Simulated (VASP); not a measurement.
# Ca3GeN (Pm-3m) in VASP: notebook

Runs on Ca3GeN. Level: PBEsol. Tasks: single point.

Program: VASP 6.6.1. These are calculated values, not measurements. Logs are shortened: lines on timing, memory, paths and dates and some standing lists are left out, and cuts for length are marked.

## (1) The cell of the first run

The structure is cubic, space group Pm-3m (No. 221). The conventional cell has a = 4.377 Å, b = 4.377 Å, c = 4.377 Å, α = 90.00°, β = 90.00°, γ = 90.00°. Ca (site symmetry 4/mmm) is surrounded by 2 N at 2.19 Å. Ge (site symmetry m-3m) has 12 Ca at 3.09 Å as nearest neighbours. N (site symmetry m-3m) has 6 Ca at 2.19 Å as nearest neighbours.

## (2) Single point, PBEsol (strain -0.080 along x and y, -0.080 along z, atoms carried along)

Contents of INCAR:

```
PREC     = Accurate       # precision mode
ENCUT    = 520            # plane-wave cutoff, eV
EDIFF    = 1E-6           # SCF threshold, eV
ISMEAR   = 0              # smearing method
SIGMA    = 0.15           # smearing width, eV
LREAL    = False          # projectors in reciprocal space
LASPH    = True           # aspherical terms in the spheres
NELM     = 60             # most SCF steps
ALGO     = Normal         # electronic algorithm
ISIF     = 2              # what is computed and relaxed
LWAVE    = False          # write WAVECAR
LCHARG   = True           # write CHGCAR
GGA      = PS             # functional
LELF     = True           # ELF
LVHAR    = True         
NBANDS   = 32             # bands
```

Contents of KPOINTS:

```
regular mesh
0
Gamma
  10 10 10
```

Contents of POSCAR:

```
Ca3GeN
1.0
    4.3767160000      0.0000000000      0.0000000000
    0.0000000000      4.3767160000      0.0000000000
    0.0000000000      0.0000000000      4.3767160000
Ca Ge N
3 1 1
Direct
    0.0000000000      0.5000000000      0.5000000000
    0.5000000000      0.0000000000      0.5000000000
    0.5000000000      0.5000000000      0.0000000000
    0.0000000000      0.0000000000      0.0000000000
    0.5000000000      0.5000000000      0.5000000000
```

Potentials or basis: VASP PAW PBE potentials, release 64 (Ca_sv, Ge_d, N).

Started as:

```
cat potpaw_PBE.64/Ca_sv/POTCAR potpaw_PBE.64/Ge_d/POTCAR potpaw_PBE.64/N/POTCAR > POTCAR
mpirun -np 1 vasp_std > vasp.out
```

OUTCAR:

```text
PREC = Accurate
   ENCUT = 520
   EDIFF = 1E-6
   ISMEAR = 0
   LREAL = False
   LASPH = True
   NELM = 60
   ISIF = 2
   GGA = PS

 ion  position               nearest neighbor table
   1  0.000  0.500  0.500-   5 2.19   5 2.19   2 3.09   3 3.09   2 3.09   2 3.09   3 3.09   3 3.09
                             3 3.09   2 3.09
   2  0.500  0.000  0.500-   5 2.19   5 2.19   1 3.09   3 3.09   1 3.09   3 3.09   3 3.09   3 3.09
                             1 3.09   1 3.09
   3  0.500  0.500  0.000-   5 2.19   5 2.19   1 3.09   1 3.09   2 3.09   2 3.09   2 3.09   2 3.09
                             1 3.09   1 3.09
   4  0.000  0.000  0.000-
   5  0.500  0.500  0.500-   1 2.19   2 2.19   3 2.19   3 2.19   2 2.19   1 2.19

  LATTYP: Found a simple cubic cell.
 ALAT       =     4.3767160000

  Lattice vectors:

 A1 = (   4.3767160000,   0.0000000000,   0.0000000000)
 A2 = (   0.0000000000,   4.3767160000,   0.0000000000)
 A3 = (   0.0000000000,   0.0000000000,   4.3767160000)

Analysis of symmetry for initial positions (statically):
=====================================================================
 Subroutine PRICEL returns:
 Original cell was already a primitive cell.

 Routine SETGRP: Setting up the symmetry group for a
 simple cubic supercell.

 Subroutine GETGRP returns: Found 48 space group operations
 (whereof 48 operations were pure point group operations)
 out of a pool of 48 trial point group operations.

The static configuration has the point symmetry O_h .

Analysis of symmetry for dynamics (positions and initial velocities):
=====================================================================
 Subroutine PRICEL returns:
 Original cell was already a primitive cell.

 Routine SETGRP: Setting up the symmetry group for a
 simple cubic supercell.

 Subroutine GETGRP returns: Found 48 space group operations
 (whereof 48 operations were pure point group operations)
 out of a pool of 48 trial point group operations.

The dynamic configuration has the point symmetry O_h .

 Subroutine INISYM returns: Found 48 space group operations
 (whereof 48 operations are pure point group operations),
 and found     1 'primitive' translations

----------------------------------------------------------------------------------------

                                     Primitive cell

  volume of cell :      83.8388

  direct lattice vectors                    reciprocal lattice vectors
     4.376716000  0.000000000  0.000000000     0.228481811  0.000000000  0.000000000
     0.000000000  4.376716000  0.000000000     0.000000000  0.228481811  0.000000000
     0.000000000  0.000000000  4.376716000     0.000000000  0.000000000  0.228481811

  length of vectors
     4.376716000  4.376716000  4.376716000     0.228481811  0.228481811  0.228481811

  position of ions in fractional coordinates (direct lattice)
     0.000000000  0.500000000  0.500000000
     0.500000000  0.000000000  0.500000000
     0.500000000  0.500000000  0.000000000
     0.000000000  0.000000000  0.000000000
     0.500000000  0.500000000  0.500000000

  ion indices of the primitive-cell ions
   primitive index   ion index
                 1           1
                 2           2
                 3           3
                 4           4
                 5           5

----------------------------------------------------------------------------------------

 KPOINTS: regular mesh

Automatic generation of k-mesh.
 Grid dimensions read from file:
 generate k-points for:   10   10   10

 Generating k-lattice:

  Cartesian coordinates                     Fractional coordinates (reciprocal lattice)
     0.022848181  0.000000000  0.000000000     0.100000000  0.000000000  0.000000000
     0.000000000  0.022848181  0.000000000     0.000000000  0.100000000  0.000000000
     0.000000000  0.000000000  0.022848181     0.000000000  0.000000000  0.100000000

  Length of vectors
     0.022848181  0.022848181  0.022848181

  Shift w.r.t. Gamma in fractional coordinates (k-lattice)
     0.000000000  0.000000000  0.000000000

 Subroutine IBZKPT returns following result:
 ===========================================

 Found     56 irreducible k-points:

 Following reciprocal coordinates:
            Coordinates               Weight
  0.000000  0.000000  0.000000      1.000000
  0.100000  0.000000  0.000000      6.000000
  0.200000  0.000000  0.000000      6.000000
  0.300000  0.000000  0.000000      6.000000
  0.400000  0.000000  0.000000      6.000000
  0.500000  0.000000  0.000000      3.000000
[... 16 lines left out ...]
  0.200000  0.100000  0.100000     24.000000
  0.300000  0.100000  0.100000     24.000000
 [... further k-points ...]
   k-points           NKPTS =     56   k-points in BZ     NKDIM =     56   number of bands    NBANDS=     32
   number of dos      NEDOS =    301   number of ions     NIONS =      5
   total plane-waves  NPLWV =  46656
   dimension x,y,z NGX =    36 NGY =   36 NGZ =   36
   dimension x,y,z NGXF=    72 NGYF=   72 NGZF=   72
   ions per type =               3   1   1
   NGX,Y,Z   is equivalent  to a cutoff of  13.67, 13.67, 13.67 a.u.
   NGXF,Y,Z  is equivalent  to a cutoff of  27.35, 27.35, 27.35 a.u.
 SYSTEM =  unknown system
   PREC   = accura    normal or accurate (medium, high low for compatibility)
   ISTART =      0    job   : 0-new  1-cont  2-samecut
   ICHARG =      2    charge: 1-file 2-atom 10-const
   ISPIN  =      1    spin polarized calculation?
   LNONCOLLINEAR =      F non collinear calculations
   LSORBIT =      F    spin-orbit coupling
   LASPH  =      T    aspherical Exc in radial PAW
   ENCUT  =  520.0 eV  38.22 Ry    6.18 a.u.   8.14  8.14  8.14*2*pi/ulx,y,z
   NELM   =     60;   NELMIN=  2; NELMDL= -5     # of ELM steps
   EDIFF  = 0.1E-05   stopping-criterion for ELM
   LREAL  =      F    real-space projection
   EDIFFG = 0.1E-04   stopping-criterion for IOM
   NSW    =      0    number of steps for IOM
   IBRION =     -1    ionic relax: 0-MD 1-quasi-New 2-CG
   NFREE  =      0    steps in history (QN), initial steepest desc. (CG)
   ISIF   =      2    stress and relaxation
   ISYM   =      2    0-nonsym 1-usesym 2-fastsym
   POTIM  = 0.5000    time-step for ionic-motion
   TEBEG  =    0.0;   TEEND  =   0.0 temperature during run
   PSTRESS=    0.0 pullay stress
   NELECT =      49.0000    total number of electrons
   NUPDOWN=      -1.0000    fix difference up-down
   EMIN   =  10.00;   EMAX   =-10.00  energy-range for DOS
   EFERMI =   0.00;   METHOD = LEGACY
   ISMEAR =     0;   SIGMA  =   0.15  broadening in eV -4-tet -1-fermi 0-gaus
   EFERMI_NEDOS =   21; number of points for ismear=-14 and -15
   IALGO  =     38    algorithm
   IMIX   =      4    mixing-type and parameters
     AMIX     =   0.40;   BMIX     =  1.00
     AMIX_MAG =   1.60;   BMIX_MAG =  1.00
  volume/ion in A,a.u.               =      16.77       113.15
  Fermi-wavevector in a.u.,A,eV,Ry     =   1.368753  2.586569 25.490316  1.873485
  Thomas-Fermi vector in A             =   2.494689
   LORBIT       =      0    0 simple, 1 ext, 2 COOP (PROOUT), +10 PAW based schemes
   GGA     = PS    functional components
   LHFCALC =     F    Hartree Fock is set to
   AEXX    =    0.0000 exact exchange contribution
   IVDW    =     0    specifies the selected vdW correction
   LEPSILON=     F    determine dielectric tensor
   LRPA    =     F    only Hartree local field effects (RPA)
 non-spin polarized calculation
 Gauss-broadening in eV      SIGMA  =   0.15
  energy-cutoff  :      520.00
  volume of cell :       83.84
 maximum number of plane-waves:      2301
 NGX is ok and might be reduce to    36
   NGX = 17   NGY = 17   NGZ = 17

 number of electron      49.0000024 magnetization

 Free energy of the ion-electron system (eV)
  ---------------------------------------------------
  ext. energy  EPLUGINS =         0.00000000
  ---------------------------------------------------
  free energy    TOTEN  =       -22.37902047 eV

  energy without entropy =      -22.34152781  energy(sigma->0) =      -22.36027414

 E-fermi :   4.5430     XC(G=0): -10.9405

 val. band max:        4.5118011297   @ k =   0.2000   0.2000   0.1000
 cond. band min:       4.5433761128   @ k =   0.2000   0.2000   0.0000
 fundamental gap:      0.0315749832
 Fermi energy:         4.5430090116

 k-point     1 :       0.0000    0.0000    0.0000
  band No.  band energies     occupation
      1     -34.1506      2.00000
      2     -33.8601      2.00000
      3     -33.8601      2.00000
      4     -18.2203      2.00000
      5     -18.2203      2.00000
      6     -18.2203      2.00000
[... 24 lines left out ...]
     31       9.1928      0.00000
     32      10.4728      0.00000

 k-point     2 :       0.1000    0.0000    0.0000
  band No.  band energies     occupation
      1     -34.1443      2.00000
      2     -33.8663      2.00000
      3     -33.8600      2.00000
      4     -18.2208      2.00000
      5     -18.2208      2.00000
      6     -18.2203      2.00000
[... 24 lines left out ...]
     31       9.5411      0.00000
     32      10.3556      0.00000

 k-point     3 :       0.2000    0.0000    0.0000
  band No.  band energies     occupation
      1     -34.1262      2.00000
      2     -33.8841      2.00000
      3     -33.8596      2.00000
      4     -18.2223      2.00000
      5     -18.2223      2.00000
      6     -18.2203      2.00000
[... 24 lines left out ...]
     31      10.0461      0.00000
     32      10.1724      0.00000

 k-point     4 :       0.3000    0.0000    0.0000
  band No.  band energies     occupation
      1     -34.0992      2.00000
      2     -33.9108      2.00000
      3     -33.8592      2.00000
      4     -18.2240      2.00000
      5     -18.2240      2.00000
      6     -18.2202      2.00000
[... 654 lines left out ...]
     31       9.8164      0.00000
     32      10.6264      0.00000

 k-point    23 :       0.2000    0.1000    0.1000
  band No.  band energies     occupation
      1     -34.1146      2.00000
      2     -33.8860      2.00000
      3     -33.8687      2.00000
      4     -18.2226      2.00000
      5     -18.2225      2.00000
      6     -18.2213      2.00000
[... 24 lines left out ...]
     31       9.8636      0.00000
     32      10.5749      0.00000

 k-point    24 :       0.3000    0.1000    0.1000
  band No.  band energies     occupation
      1     -34.0886      2.00000
      2     -33.9116      2.00000
      3     -33.8682      2.00000
      4     -18.2240      2.00000
      5     -18.2239      2.00000
      6     -18.2212      2.00000
[... 24 lines left out ...]
     31       9.7368      0.00000
     32      10.6787      0.00000

 [... further k-points ...]

------------------------ aborting loop because EDIFF is reached ----------------------------------------

  FORCE on cell =-STRESS in cart. coord.  units (eV):
  Direction    XX          YY          ZZ          XY          YZ          ZX
  --------------------------------------------------------------------------------------
  -------------------------------------------------------------------------------------
  Total       13.3373186     13.3373186     13.3373186     -0.0000000     -0.0000000      0.0000000
  in kB      254.8789720    254.8789720    254.8789720     -0.0000000     -0.0000000      0.0000000
  external PRESSURE =     254.8789720 kB  Pullay stress =       0.0000000 kB

 VOLUME and BASIS-vectors are now :
 -----------------------------------------------------------------------------
  energy-cutoff  :      520.00
  volume of cell :       83.84
      direct lattice vectors                 reciprocal lattice vectors
     4.376716000  0.000000000  0.000000000     0.228481811  0.000000000  0.000000000
     0.000000000  4.376716000  0.000000000     0.000000000  0.228481811  0.000000000
     0.000000000  0.000000000  4.376716000     0.000000000  0.000000000  0.228481811

 POSITION                                       TOTAL-FORCE (eV/Angst)
 -----------------------------------------------------------------------------------
      0.00000      2.18836      2.18836         0.000000      0.000000      0.000000
      2.18836      0.00000      2.18836         0.000000      0.000000      0.000000
      2.18836      2.18836      0.00000         0.000000      0.000000      0.000000
      0.00000      0.00000      0.00000         0.000000      0.000000      0.000000
      2.18836      2.18836      2.18836         0.000000      0.000000      0.000000
 -----------------------------------------------------------------------------------
    total drift:                                0.000000      0.000000      0.000000

  FREE ENERGIE OF THE ION-ELECTRON SYSTEM (eV)
  ---------------------------------------------------
  free  energy   TOTEN  =       -22.3790204749 eV

  energy  without entropy=      -22.3415278091  energy(sigma->0) =      -22.36027414
```

Run time: 2.4 min. Hardware: 1 thread of Intel Xeon Platinum 8488C (Sapphire Rapids), shared host; peak memory 0.29 GiB.

What came out:

- Free energy: -22.3790 eV
- Pressure: 25.5 GPa
- Band gap on the k mesh: none (metal or under the smearing width)

Levels at points of the mesh, in eV from the Fermi level:
| k point | band 21 | band 22 | band 23 | band 24 | band 25 | band 26 | band 27 | band 28 | band 29 | band 30 |
| --- | --- | --- | --- | --- | --- | --- | --- | --- | --- | --- |
| (0.00, 0.00, 0.00) | -0.11 | -0.11 | 1.13 | 1.13 | 1.59 | 1.59 | 1.59 | 2.10 | 2.10 | 2.10 |
| (0.50, 0.00, 0.00) | -1.92 | -0.35 | -0.35 | 0.04 | 0.04 | 2.57 | 2.79 | 4.42 | 4.59 | 4.70 |
| (0.50, 0.50, 0.00) | -2.76 | -0.98 | -0.98 | -0.79 | -0.32 | 4.12 | 4.12 | 4.21 | 4.36 | 4.36 |
| (0.50, 0.50, 0.50) | -2.86 | -2.86 | -0.40 | -0.40 | -0.40 | 3.34 | 3.34 | 3.34 | 4.73 | 4.73 |

Caveat: so large a pressure means that the cell lies far from this level's equilibrium, or that cutoff or potentials fall short; the potentials were made for another functional, which shifts forces and pressure.

## (3) Single point, PBEsol (strain -0.040 along x and y, -0.040 along z, atoms carried along)

INCAR: that of step 2 with these lines changed.

```diff
@@ -7,3 +7,3 @@
 LASPH    = True           # aspherical terms in the spheres
-NELM     = 60             # most SCF steps
+NELM     = 80             # most SCF steps
 ALGO     = Normal         # electronic algorithm
@@ -11,6 +11,4 @@
 LWAVE    = False          # write WAVECAR
-LCHARG   = True           # write CHGCAR
+LCHARG   = False          # write CHGCAR
 GGA      = PS             # functional
-LELF     = True           # ELF
-LVHAR    = True         
 NBANDS   = 32             # bands
```

KPOINTS is that of step 2.

POSCAR: that of step 2 with these lines changed.

```diff
@@ -2,5 +2,5 @@
 1.0
-    4.3767160000      0.0000000000      0.0000000000
-    0.0000000000      4.3767160000      0.0000000000
-    0.0000000000      0.0000000000      4.3767160000
+    4.5670080000      0.0000000000      0.0000000000
+    0.0000000000      4.5670080000      0.0000000000
+    0.0000000000      0.0000000000      4.5670080000
 Ca Ge N
```

Potentials or basis: VASP PAW PBE potentials, release 64 (Ca_sv, Ge_d, N).

Started as:

```
cat potpaw_PBE.64/Ca_sv/POTCAR potpaw_PBE.64/Ge_d/POTCAR potpaw_PBE.64/N/POTCAR > POTCAR
mpirun -np 1 vasp_std > vasp.out
```

Wall time 2.1 min (1 thread of Intel Xeon Platinum 8488C (Sapphire Rapids), shared host); peak memory 0.3 GiB.

The run converged. Its results:

```yaml
Free_energy: -23.5868 eV
Pressure: 9.7 GPa
Band_gap_on_the_k_mesh: none (metal or under the smearing width)
```

Levels at points of the mesh, in eV from the Fermi level:
```csv
k point,band 22,band 23,band 24,band 25,band 26,band 27,band 28,band 29
"(0.00, 0.00, 0.00)",-0.44,1.16,1.16,1.33,1.33,1.33,2.15,2.15
"(0.50, 0.00, 0.00)",-0.58,-0.58,0.03,0.03,2.42,2.78,3.92,4.11
"(0.50, 0.50, 0.00)",-0.91,-0.86,-0.86,-0.21,3.64,3.80,3.80,4.10
"(0.50, 0.50, 0.50)",-2.61,-0.57,-0.57,-0.57,3.08,3.08,3.08,4.45
```

Caveat: the PAW data sets were made with another functional, which shifts forces and pressure a little.
